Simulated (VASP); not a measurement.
Here is a VASP 6.6.1 calculation.

Contents of POSCAR:

```
TbO2
1.0
    0.0000000000      2.6100000000      2.6100000000
    2.6100000000      0.0000000000      2.6100000000
    2.6100000000      2.6100000000      0.0000000000
Tb O
1 2
Direct
    0.0000000000      0.0000000000      0.0000000000
    0.7500000000      0.7500000000      0.7500000000
    0.2500000000      0.2500000000      0.2500000000
```

INCAR.step1

```
PREC     = Accurate       # precision mode
ENCUT    = 520            # plane-wave cutoff, eV
EDIFF    = 1E-6           # SCF threshold, eV
ISMEAR   = 0              # smearing method
SIGMA    = 0.02           # smearing width, eV
LREAL    = False          # projectors in reciprocal space
LASPH    = True           # aspherical terms in the spheres
NELM     = 100            # most SCF steps
ALGO     = Normal         # electronic algorithm
ISIF     = 2              # what is computed and relaxed
LWAVE    = False          # write WAVECAR
LCHARG   = True           # write CHGCAR
LNONCOLLINEAR= True           # non-collinear magnetism
MAGMOM   = 6 0 0 0 0 0 0 0 0 # initial moments
LORBIT   = 11             # projections on sites
LSORBIT  = True           # spin-orbit coupling
GGA_COMPAT= False        
LORBMOM  = True         
LMAXMIX  = 6              # l up to which the mixer works
GGA      = CA             # functional
KPAR     = 2
```

File KPOINTS.step1:

```
regular mesh
0
Gamma
  6 6 6
```

File INCAR.step2:

```
PREC     = Accurate       # precision mode
ENCUT    = 520            # plane-wave cutoff, eV
EDIFF    = 1E-6           # SCF threshold, eV
ISMEAR   = 0              # smearing method
SIGMA    = 0.05           # smearing width, eV
LREAL    = False          # projectors in reciprocal space
LASPH    = True           # aspherical terms in the spheres
NELM     = 100            # most SCF steps
ALGO     = Normal         # electronic algorithm
ISIF     = 2              # what is computed and relaxed
LWAVE    = False          # write WAVECAR
LCHARG   = False          # write CHGCAR
LNONCOLLINEAR= True           # non-collinear magnetism
MAGMOM   = 6 0 0 0 0 0 0 0 0 # initial moments
LORBIT   = 11             # projections on sites
LSORBIT  = True           # spin-orbit coupling
GGA_COMPAT= False        
LORBMOM  = True         
LMAXMIX  = 6              # l up to which the mixer works
GGA      = CA             # functional
ICHARG   = 11             # starting density
KPAR     = 2
```

KPOINTS.step2

```
path GXWKGLUWLK,UX
10
line-mode
reciprocal
 0.0000000000  0.0000000000  0.0000000000  G
 0.5000000000  0.0000000000  0.5000000000  X

 0.5000000000  0.0000000000  0.5000000000  X
 0.5000000000  0.2500000000  0.7500000000  W

 0.5000000000  0.2500000000  0.7500000000  W
 0.3750000000  0.3750000000  0.7500000000  K

 0.3750000000  0.3750000000  0.7500000000  K
 0.0000000000  0.0000000000  0.0000000000  G

 0.0000000000  0.0000000000  0.0000000000  G
 0.5000000000  0.5000000000  0.5000000000  L

 0.5000000000  0.5000000000  0.5000000000  L
 0.6250000000  0.2500000000  0.6250000000  U

 0.6250000000  0.2500000000  0.6250000000  U
 0.5000000000  0.2500000000  0.7500000000  W

 0.5000000000  0.2500000000  0.7500000000  W
 0.5000000000  0.5000000000  0.5000000000  L

 0.5000000000  0.5000000000  0.5000000000  L
 0.3750000000  0.3750000000  0.7500000000  K

 0.6250000000  0.2500000000  0.6250000000  U
 0.5000000000  0.0000000000  0.5000000000  X
```

Potentials or basis: VASP PAW PBE potentials, release 64 (Tb, O).

Launch:

```bash
$ cat potpaw_PBE.64/Tb/POTCAR potpaw_PBE.64/O/POTCAR > POTCAR
$ cp INCAR.step1 INCAR
$ cp KPOINTS.step1 KPOINTS
$ mpirun -np 2 vasp_ncl > vasp.out
$ cp INCAR.step2 INCAR
$ cp KPOINTS.step2 KPOINTS
$ mpirun -np 2 vasp_ncl > vasp.out
```

**Question.** Predict the net moment.

**Answer.** 6.89 μB per cell.

Moments on the atoms (μB; x, y, z):
```
Tb  6.06 0.00 0.00
O   0.29 0.00 0.00
O   0.29 0.00 0.00
```

Caveat: the log is that of the step along the path at fixed density, whose energy, stress, charges and moments have no meaning; the magnetic or orbital state may not be the lowest. The state reached can hang on the start; a lower one may exist.

The LDA band structure with spin-orbit coupling behind this (3 atoms in its input) took 4 min of wall time on 2 MPI ranks of Intel Xeon 6975P-C (Granite Rapids). The host was shared with other jobs, which can slow a run.
